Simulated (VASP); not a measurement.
# SbPbBrO2 (I4mm) in VASP: further runs

One crystal, SbPbBrO2, is run at these levels: PBEsol, r2SCAN; tasks: single point.

Program: VASP 6.6.1. These are calculated values, not measurements. Logs are shortened: lines on timing, memory, paths and dates and some standing lists are left out, and cuts for length are marked.

### 1 Starting point

It takes space group I4mm (No. 107, tetragonal). Conventional cell: a = 3.868 Å, b = 3.868 Å, c = 12.939 Å, α = 90.00°, β = 90.00°, γ = 90.00°. Sb (site symmetry 4mm) is surrounded by 4 O at 2.15 Å. Pb (site symmetry 4mm) has 4 O at 2.45 Å as nearest neighbours. Br (site symmetry 4mm) has 4 Pb at 3.26 Å and 4 Sb at 3.54 Å and 4 O at 3.73 Å as nearest neighbours. O (site symmetry 2mm) has 2 Sb at 2.15 Å and 2 Pb at 2.45 Å as nearest neighbours.

The cell comes from a database or a generator and needn't be the stable form of this composition.

### 2 Single point, PBEsol

The input, INCAR:

```
PREC = Accurate
ENCUT = 520
EDIFF = 1E-7
ISMEAR = 0
SIGMA = 0.01
LREAL = False
LASPH = True
NELM = 100
ALGO = Normal
ISIF = 2
LWAVE = False
LCHARG = False
GGA = PS
NBANDS = 27
```

The input, KPOINTS:

```
Automatic mesh
0
Gamma
  6 6 6
```

The input, POSCAR:

```
SbPbBrO2
1.0
   -1.9338228700      1.9338228700      6.4696611996
    1.9338228700     -1.9338228700      6.4696611996
    1.9338228700      1.9338228700     -6.4696611996
Sb Pb Br O
1 1 1 2
Direct
    0.3274989630      0.3274989630      0.0000000000
    0.6383690529      0.6383690529      0.0000000000
    1.0009165365      1.0009165365      0.0000000000
    0.7545082238      0.2545082238      0.5000000000
    0.2545082238      0.7545082238      0.5000000000
```

Potentials or basis: VASP PAW PBE potentials, release 64 (Sb, Pb_d, Br, O).

The run is started by

```bash
cat potpaw_PBE.64/Sb/POTCAR potpaw_PBE.64/Pb_d/POTCAR potpaw_PBE.64/Br/POTCAR potpaw_PBE.64/O/POTCAR > POTCAR
mpirun -np 1 vasp_std > vasp.out
```

OUTCAR:

```text
PREC = Accurate
   ENCUT = 520
   EDIFF = 1E-7
   ISMEAR = 0
   LREAL = False
   LASPH = True
   NELM = 100
   ISIF = 2
   GGA = PS

 ion  position               nearest neighbor table
   1  0.327  0.327  0.000-   4 2.15   5 2.15   5 2.15   4 2.15   2 3.67   2 3.67   2 3.67   2 3.67

   2  0.638  0.638  0.000-   5 2.45   4 2.45   4 2.45   5 2.45   3 3.26   3 3.26   3 3.26   3 3.26
                             1 3.67   1 3.67   1 3.67   1 3.67
   3  0.001  0.001  0.000-   2 3.26   2 3.26   2 3.26   2 3.26
   4  0.755  0.255  0.500-   1 2.15   1 2.15   2 2.45   2 2.45
   5  0.255  0.755  0.500-   1 2.15   1 2.15   2 2.45   2 2.45

  LATTYP: Found a body centered tetragonal cell.
 ALAT       =     3.8676457400
 C/A-ratio  =     3.3455293657

  Lattice vectors:

 A1 = (  -1.9338228700,   1.9338228700,   6.4696611996)
 A2 = (   1.9338228700,  -1.9338228700,   6.4696611996)
 A3 = (   1.9338228700,   1.9338228700,  -6.4696611996)

Analysis of symmetry for initial positions (statically):
=====================================================================
 Subroutine PRICEL returns:
 Original cell was already a primitive cell.

 Routine SETGRP: Setting up the symmetry group for a
 body centered tetragonal supercell.

 Subroutine GETGRP returns: Found  8 space group operations
 (whereof  8 operations were pure point group operations)
 out of a pool of 16 trial point group operations.

The static configuration has the point symmetry C_4v.

Analysis of symmetry for dynamics (positions and initial velocities):
=====================================================================
 Subroutine PRICEL returns:
 Original cell was already a primitive cell.

 Routine SETGRP: Setting up the symmetry group for a
 body centered tetragonal supercell.

 Subroutine GETGRP returns: Found  8 space group operations
 (whereof  8 operations were pure point group operations)
 out of a pool of 16 trial point group operations.

The dynamic configuration has the point symmetry C_4v.

 Subroutine INISYM returns: Found  8 space group operations
 (whereof  8 operations are pure point group operations),
 and found     1 'primitive' translations

----------------------------------------------------------------------------------------

                                     Primitive cell

  volume of cell :      96.7776

  direct lattice vectors                    reciprocal lattice vectors
    -1.933822870  1.933822870  6.469661200     0.000000000  0.258555221  0.077283800
     1.933822870 -1.933822870  6.469661200     0.258555221  0.000000000  0.077283800
     1.933822870  1.933822870 -6.469661200     0.258555221  0.258555221  0.000000000

  length of vectors
     7.023948877  7.023948877  7.023948877     0.269858459  0.269858459  0.365652301

  position of ions in fractional coordinates (direct lattice)
     0.327498963  0.327498963  0.000000000
     0.638369053  0.638369053  0.000000000
     0.000916537  0.000916537  0.000000000
     0.754508224  0.254508224  0.500000000
     0.254508224  0.754508224  0.500000000

  ion indices of the primitive-cell ions
   primitive index   ion index
                 1           1
                 2           2
                 3           3
                 4           4
                 5           5

----------------------------------------------------------------------------------------

 KPOINTS: Automatic mesh

Automatic generation of k-mesh.
 Grid dimensions read from file:
 generate k-points for:    6    6    6

 Generating k-lattice:

  Cartesian coordinates                     Fractional coordinates (reciprocal lattice)
     0.000000000  0.043092537  0.012880633     0.166666667  0.000000000  0.000000000
     0.043092537  0.000000000  0.012880633     0.000000000  0.166666667  0.000000000
     0.043092537  0.043092537  0.000000000     0.000000000  0.000000000  0.166666667

  Length of vectors
     0.044976410  0.044976410  0.060942050

  Shift w.r.t. Gamma in fractional coordinates (k-lattice)
     0.000000000  0.000000000  0.000000000

 Subroutine IBZKPT returns following result:
 ===========================================

 Found     30 irreducible k-points:

 Following reciprocal coordinates:
            Coordinates               Weight
  0.000000  0.000000  0.000000      1.000000
  0.166667  0.000000  0.000000      8.000000
  0.333333  0.000000  0.000000      8.000000
  0.500000 -0.000000  0.000000      4.000000
  0.166667  0.166667 -0.000000      8.000000
  0.333333  0.166667 -0.000000     16.000000
[... 16 lines left out ...]
 -0.333333 -0.333333  0.166667      8.000000
 -0.166667 -0.333333  0.166667      8.000000
 [... further k-points ...]
   k-points           NKPTS =     30   k-points in BZ     NKDIM =     30   number of bands    NBANDS=     27
   number of dos      NEDOS =    301   number of ions     NIONS =      5
   total plane-waves  NPLWV = 157464
   dimension x,y,z NGX =    54 NGY =   54 NGZ =   54
   dimension x,y,z NGXF=   108 NGYF=  108 NGZF=  108
   ions per type =               1   1   1   2
   NGX,Y,Z   is equivalent  to a cutoff of  12.78, 12.78, 12.78 a.u.
   NGXF,Y,Z  is equivalent  to a cutoff of  25.56, 25.56, 25.56 a.u.
 SYSTEM =  unknown system
   PREC   = accura    normal or accurate (medium, high low for compatibility)
   ISTART =      0    job   : 0-new  1-cont  2-samecut
   ICHARG =      2    charge: 1-file 2-atom 10-const
   ISPIN  =      1    spin polarized calculation?
   LNONCOLLINEAR =      F non collinear calculations
   LSORBIT =      F    spin-orbit coupling
   LASPH  =      T    aspherical Exc in radial PAW
   ENCUT  =  520.0 eV  38.22 Ry    6.18 a.u.  13.06 13.06 13.06*2*pi/ulx,y,z
   NELM   =    100;   NELMIN=  2; NELMDL= -5     # of ELM steps
   EDIFF  = 0.1E-06   stopping-criterion for ELM
   LREAL  =      F    real-space projection
   EDIFFG = 0.1E-05   stopping-criterion for IOM
   NSW    =      0    number of steps for IOM
   IBRION =     -1    ionic relax: 0-MD 1-quasi-New 2-CG
   NFREE  =      0    steps in history (QN), initial steepest desc. (CG)
   ISIF   =      2    stress and relaxation
   ISYM   =      2    0-nonsym 1-usesym 2-fastsym
   POTIM  = 0.5000    time-step for ionic-motion
   TEBEG  =    0.0;   TEEND  =   0.0 temperature during run
   PSTRESS=    0.0 pullay stress
   NELECT =      38.0000    total number of electrons
   NUPDOWN=      -1.0000    fix difference up-down
   EMIN   =  10.00;   EMAX   =-10.00  energy-range for DOS
   EFERMI =   0.00;   METHOD = LEGACY
   ISMEAR =     0;   SIGMA  =   0.01  broadening in eV -4-tet -1-fermi 0-gaus
   EFERMI_NEDOS =   21; number of points for ismear=-14 and -15
   IALGO  =     38    algorithm
   IMIX   =      4    mixing-type and parameters
     AMIX     =   0.40;   BMIX     =  1.00
     AMIX_MAG =   1.60;   BMIX_MAG =  1.00
  volume/ion in A,a.u.               =      19.36       130.62
  Fermi-wavevector in a.u.,A,eV,Ry     =   1.198794  2.265391 19.553013  1.437106
  Thomas-Fermi vector in A             =   2.334673
   LORBIT       =      0    0 simple, 1 ext, 2 COOP (PROOUT), +10 PAW based schemes
   GGA     = PS    functional components
   LHFCALC =     F    Hartree Fock is set to
   AEXX    =    0.0000 exact exchange contribution
   IVDW    =     0    specifies the selected vdW correction
   LEPSILON=     F    determine dielectric tensor
   LRPA    =     F    only Hartree local field effects (RPA)
 non-spin polarized calculation
 Gauss-broadening in eV      SIGMA  =   0.01
  energy-cutoff  :      520.00
  volume of cell :       96.78
 maximum number of plane-waves:      2629
 NGX is ok and might be reduce to    54
   NGX = 27   NGY = 27   NGZ = 27

 number of electron      38.0000002 magnetization

 Free energy of the ion-electron system (eV)
  ---------------------------------------------------
  ext. energy  EPLUGINS =         0.00000000
  ---------------------------------------------------
  free energy    TOTEN  =       -26.87266710 eV

  energy without entropy =      -26.87266710  energy(sigma->0) =      -26.87266710

 E-fermi :   5.0148     XC(G=0): -10.2452

 val. band max:        4.9084517285   @ k =  -0.3333   0.3333   0.3333
 cond. band min:       6.2691853658   @ k =   0.5000   0.5000   0.5000
 fundamental gap:      1.3607336373
 Fermi energy:         5.0148083053

 k-point     1 :       0.0000    0.0000    0.0000
  band No.  band energies     occupation
      1     -14.1042      2.00000
      2     -12.2259      2.00000
      3     -10.6522      2.00000
      4     -10.6522      2.00000
      5     -10.6506      2.00000
      6     -10.6440      2.00000
[... 19 lines left out ...]
     26      11.8395      0.00000
     27      13.4934      0.00000

 k-point     2 :       0.1667    0.0000    0.0000
  band No.  band energies     occupation
      1     -13.9758      2.00000
      2     -12.3360      2.00000
      3     -10.6767      2.00000
      4     -10.6544      2.00000
      5     -10.6494      2.00000
      6     -10.6345      2.00000
[... 19 lines left out ...]
     26      12.4754      0.00000
     27      14.0318      0.00000

 k-point     3 :       0.3333    0.0000    0.0000
  band No.  band energies     occupation
      1     -13.6291      2.00000
      2     -12.6479      2.00000
      3     -10.6810      2.00000
      4     -10.6739      2.00000
      5     -10.6452      2.00000
      6     -10.5859      2.00000
[... 19 lines left out ...]
     26      12.8830      0.00000
     27      14.5423      0.00000

 k-point     4 :       0.5000   -0.0000    0.0000
  band No.  band energies     occupation
      1     -13.2693      2.00000
      2     -12.9908      2.00000
      3     -10.6836      2.00000
      4     -10.6734      2.00000
      5     -10.6429      2.00000
      6     -10.5257      2.00000
[... 19 lines left out ...]
     26      12.5538      0.00000
     27      14.4705      0.00000
[... 516 lines left out ...]
      4     -10.6739      2.00000
      5     -10.6451      2.00000
      6     -10.5850      2.00000
[... 19 lines left out ...]
     26      12.5672      0.00000
     27      14.4908      0.00000

 k-point    23 :      -0.3333   -0.3333    0.1667
  band No.  band energies     occupation
      1     -13.8528      2.00000
      2     -12.4251      2.00000
      3     -10.6852      2.00000
      4     -10.6691      2.00000
      5     -10.6427      2.00000
      6     -10.6141      2.00000
[... 19 lines left out ...]
     26      12.8007      0.00000
     27      13.4964      0.00000

 k-point    24 :      -0.1667   -0.3333    0.1667
  band No.  band energies     occupation
      1     -13.9733      2.00000
      2     -12.3360      2.00000
      3     -10.6748      2.00000
      4     -10.6544      2.00000
      5     -10.6493      2.00000
      6     -10.6346      2.00000
[... 19 lines left out ...]
     26      12.4667      0.00000
     27      13.2674      0.00000

 [... further k-points ...]
[... 5 lines left out ...]
  --------------------------------------------------------------------------------------
  -------------------------------------------------------------------------------------
  Total        0.0046260      0.0046260     -0.2160305      0.0000000      0.0000000      0.0000000
  in kB        0.0765850      0.0765850     -3.5764387      0.0000000      0.0000000      0.0000000
  external PRESSURE =      -1.1410896 kB  Pullay stress =       0.0000000 kB

 VOLUME and BASIS-vectors are now :
 -----------------------------------------------------------------------------
  energy-cutoff  :      520.00
  volume of cell :       96.78
      direct lattice vectors                 reciprocal lattice vectors
    -1.933822870  1.933822870  6.469661200     0.000000000  0.258555221  0.077283800
     1.933822870 -1.933822870  6.469661200     0.258555221  0.000000000  0.077283800
     1.933822870  1.933822870 -6.469661200     0.258555221  0.258555221  0.000000000

 POSITION                                       TOTAL-FORCE (eV/Angst)
 -----------------------------------------------------------------------------------
      0.00000      0.00000      4.23761        -0.000000     -0.000000      0.201460
      0.00000      0.00000      8.26006         0.000000      0.000000     -0.055007
      0.00000      0.00000      0.01186         0.000000      0.000000     -0.015007
     -0.00000      1.93382      3.29316        -0.000000      0.000000     -0.065722
      1.93382     -0.00000      3.29316         0.000000     -0.000000     -0.065722
 -----------------------------------------------------------------------------------
    total drift:                               -0.000000     -0.000000     -0.000875

  FREE ENERGIE OF THE ION-ELECTRON SYSTEM (eV)
  ---------------------------------------------------
  free  energy   TOTEN  =       -26.8726671023 eV

  energy  without entropy=      -26.8726671023  energy(sigma->0) =      -26.87266710
```

Wall time 96 s (1 thread of Intel Xeon 6975P-C (Granite Rapids), shared host); peak memory 0.41 GiB.

Results:

| Quantity | Value |
| --- | --- |
| Free energy | -26.8727 eV |
| Pressure | -0.1 GPa |
| Largest force | 0.201 eV/Å |
| Band gap on the k mesh | 1.36 eV, indirect (least direct gap 2.30 eV) |

Forces on the atoms (eV/Å):
```
Sb   0.000  0.000  0.201
Pb   0.000  0.000 -0.055
Br   0.000  0.000 -0.015
O    0.000  0.000 -0.066
O    0.000  0.000 -0.066
```

Stress tensor (GPa, compression positive):
```
 0.01  0.00  0.00
 0.00  0.01  0.00
 0.00  0.00 -0.36
```

Levels at points of the mesh, in eV from the valence-band top:
```tsv
k point	band 15	band 16	band 17	band 18	band 19	band 20	band 21	band 22	band 23	band 24
(0.00, 0.00, 0.00)	-1.95	-1.95	-1.45	-1.45	-0.70	1.76	4.12	5.32	5.32	6.29
(0.50, 0.00, 0.00)	-2.84	-1.93	-1.23	-1.08	-0.08	3.16	4.31	5.15	5.32	6.05
(0.50, 0.50, 0.00)	-2.38	-2.35	-1.98	-1.59	-0.86	2.08	3.86	4.44	4.79	6.24
(0.50, 0.50, 0.50)	-1.94	-1.39	-1.32	-1.32	-1.02	1.36	4.34	4.46	4.46	6.65
```

Caveat: the PAW data sets were made with another functional, which shifts forces and pressure a little; spin-orbit coupling is left out, which as a rule narrows the gap of such compounds by several tenths of an eV.

### 3 Single point, PBEsol

The input, INCAR:

```
SYSTEM = SbPbBrO2
ALGO = Normal
EDIFF = 1E-7
ENCUT = 520
GGA = PS
ISIF = 2
ISMEAR = 1
LASPH = .TRUE.
LCHARG = .TRUE.
LELF = .TRUE.
LREAL = .FALSE.
LVHAR = .TRUE.
LWAVE = .FALSE.
NBANDS = 27
NELM = 60
PREC = Accurate
SIGMA = 0.5
```

The input, KPOINTS:

```
k-points
0
G
  6 6 6
  0 0 0
```

POSCAR is that of step 2.

Potentials or basis: VASP PAW PBE potentials, release 64 (Sb, Pb_d, Br, O).

The run is started by

```bash
cat potpaw_PBE.64/Sb/POTCAR potpaw_PBE.64/Pb_d/POTCAR potpaw_PBE.64/Br/POTCAR potpaw_PBE.64/O/POTCAR > POTCAR
mpirun -np 1 vasp_std > vasp.out
```

It took 1.9 min on 1 thread of Intel Xeon 6975P-C (Granite Rapids), shared host; peak memory 0.41 GiB.

The run converged. Its results:

```
Free energy            : -26.8582 eV
Pressure               : -0.2 GPa
Largest force          : 0.197 eV/Å
Band gap on the k mesh : 1.36 eV, indirect (least direct gap 2.30 eV)
```

Forces in eV/Å, atoms in the order of the input:
```
Sb   0.000  0.000  0.197
Pb   0.000  0.000 -0.060
Br   0.000  0.000 -0.015
O    0.000  0.000 -0.061
O    0.000  0.000 -0.061
```

Stress tensor (GPa, compression positive):
```
-0.04  0.00  0.00
 0.00 -0.04  0.00
 0.00  0.00 -0.41
```

Levels at points of the mesh, in eV from the valence-band top:
```
           k point  band 15  band 16  band 17  band 18  band 19  band 20  band 21  band 22  band 23  band 24
(0.00, 0.00, 0.00)    -1.95    -1.95    -1.45    -1.45    -0.70     1.76     4.12     5.32     5.32     6.30
(0.50, 0.00, 0.00)    -2.84    -1.93    -1.23    -1.08    -0.08     3.16     4.31     5.15     5.32     6.05
(0.50, 0.50, 0.00)    -2.38    -2.35    -1.98    -1.59    -0.86     2.08     3.86     4.44     4.79     6.24
(0.50, 0.50, 0.50)    -1.94    -1.39    -1.32    -1.32    -1.01     1.36     4.34     4.46     4.46     6.65
```

Caveat: the PAW data sets were made with another functional, which shifts forces and pressure a little; spin-orbit coupling is left out, which as a rule narrows the gap of such compounds by several tenths of an eV. PBEsol gaps usually lie below the measured ones, often by a third to a half.

### 4 Single point, r2SCAN

POSCAR is that of step 3.

The input, INCAR.step1:

```
SYSTEM = SbPbBrO2
PREC = Accurate ; ENCUT = 520
ISMEAR = 0 ; SIGMA = 0.01
LREAL = .False. ; LASPH = .True.
NELM = 60 ; NBANDS = 27
GGA = PE ; ALGO = Normal
EDIFF = 1E-4 ; LWAVE = .True.
LCHARG = .False.
```

The input, INCAR.step2:

```
SYSTEM = SbPbBrO2
PREC = Accurate ; ENCUT = 520
EDIFF = 1E-6 ; ISMEAR = 0
SIGMA = 0.01 ; LREAL = .False.
LASPH = .True. ; NELM = 60
ALGO = Normal ; ISIF = 2
LWAVE = .False. ; LCHARG = .False.
METAGGA = R2SCAN ; LMIXTAU = .True.
NBANDS = 27 ; ISTART = 1
```

The input, KPOINTS:

```
regular mesh
0
Gamma
  6 6 6
  0 0 0
```

The run is started by

```bash
cat potpaw_PBE.64/Sb/POTCAR potpaw_PBE.64/Pb_d/POTCAR potpaw_PBE.64/Br/POTCAR potpaw_PBE.64/O/POTCAR > POTCAR
cp INCAR.step1 INCAR
mpirun -np 1 vasp_std > vasp.out
cp INCAR.step2 INCAR
mpirun -np 1 vasp_std > vasp.out
```

Wall time 6.9 min (1 thread of Intel Xeon 6975P-C (Granite Rapids), shared host); peak memory 0.48 GiB.

The run converged. Its results:

```yaml
Free_energy: -113.7171 eV
Pressure: 1.2 GPa
Largest_force: 0.066 eV/Å
Band_gap_on_the_k_mesh: 1.77 eV, indirect (least direct gap 2.67 eV)
```

Forces in eV/Å, atoms in the order of the input:
```
Sb   0.000  0.000 -0.009
Pb   0.000  0.000 -0.066
Br   0.000  0.000 -0.007
O    0.000  0.000  0.041
O    0.000  0.000  0.041
```

Stress tensor (GPa, compression positive):
```
1.11 0.00 0.00
0.00 1.11 0.00
0.00 0.00 1.25
```

Levels at points of the mesh, in eV from the valence-band top:
| k point | band 17 | band 18 | band 19 | band 20 | band 21 | band 22 |
| --- | --- | --- | --- | --- | --- | --- |
| (0.00, 0.00, 0.00) | -1.54 | -1.54 | -0.57 | 2.10 | 4.65 | 5.83 |
| (0.50, 0.00, 0.00) | -1.28 | -1.17 | -0.09 | 3.68 | 4.80 | 5.65 |
| (0.50, 0.50, 0.00) | -2.11 | -1.67 | -1.01 | 2.55 | 4.34 | 4.92 |
| (0.50, 0.50, 0.50) | -1.41 | -1.35 | -1.02 | 1.77 | 4.89 | 4.95 |

Caveat: the PAW data sets were made with another functional, which shifts forces and pressure a little; spin-orbit coupling is left out, which as a rule narrows the gap of such compounds by several tenths of an eV. r2SCAN opens gaps a little over a GGA but as a rule still falls short of measured ones.

### 5 Overview

```tsv
level	smearing	gap on the mesh (eV)	pressure (GPa)	largest force (eV/Å)
PBEsol	gaussian 0.01 eV	1.36	-0.1	0.20
PBEsol	methfessel-paxton 0.5 eV	1.36	-0.2	0.20
r2SCAN	gaussian 0.01 eV	1.77	1.2	0.07
```

Alike in all rows: task single point; potentials or basis VASP PAW PBE potentials, release 64 (Sb, Pb_d, Br, O); no spin polarisation; cell as given; k mesh 6 × 6 × 6; cutoff (eV) 520.

On the cell as given the gap runs from 1.36 eV (PBEsol) to 1.77 eV (r2SCAN). The pressure there spans -0.2 GPa (PBEsol) to 1.2 GPa (r2SCAN); a positive pressure means that this level wants a larger cell, a negative one a smaller.

Caveats: the PAW data sets were made with another functional, which shifts forces and pressure a little; spin-orbit coupling is left out, which as a rule narrows the gap of such compounds by several tenths of an eV.

Total energies depend on the potentials used, so only differences within one code and one set of settings carry meaning.
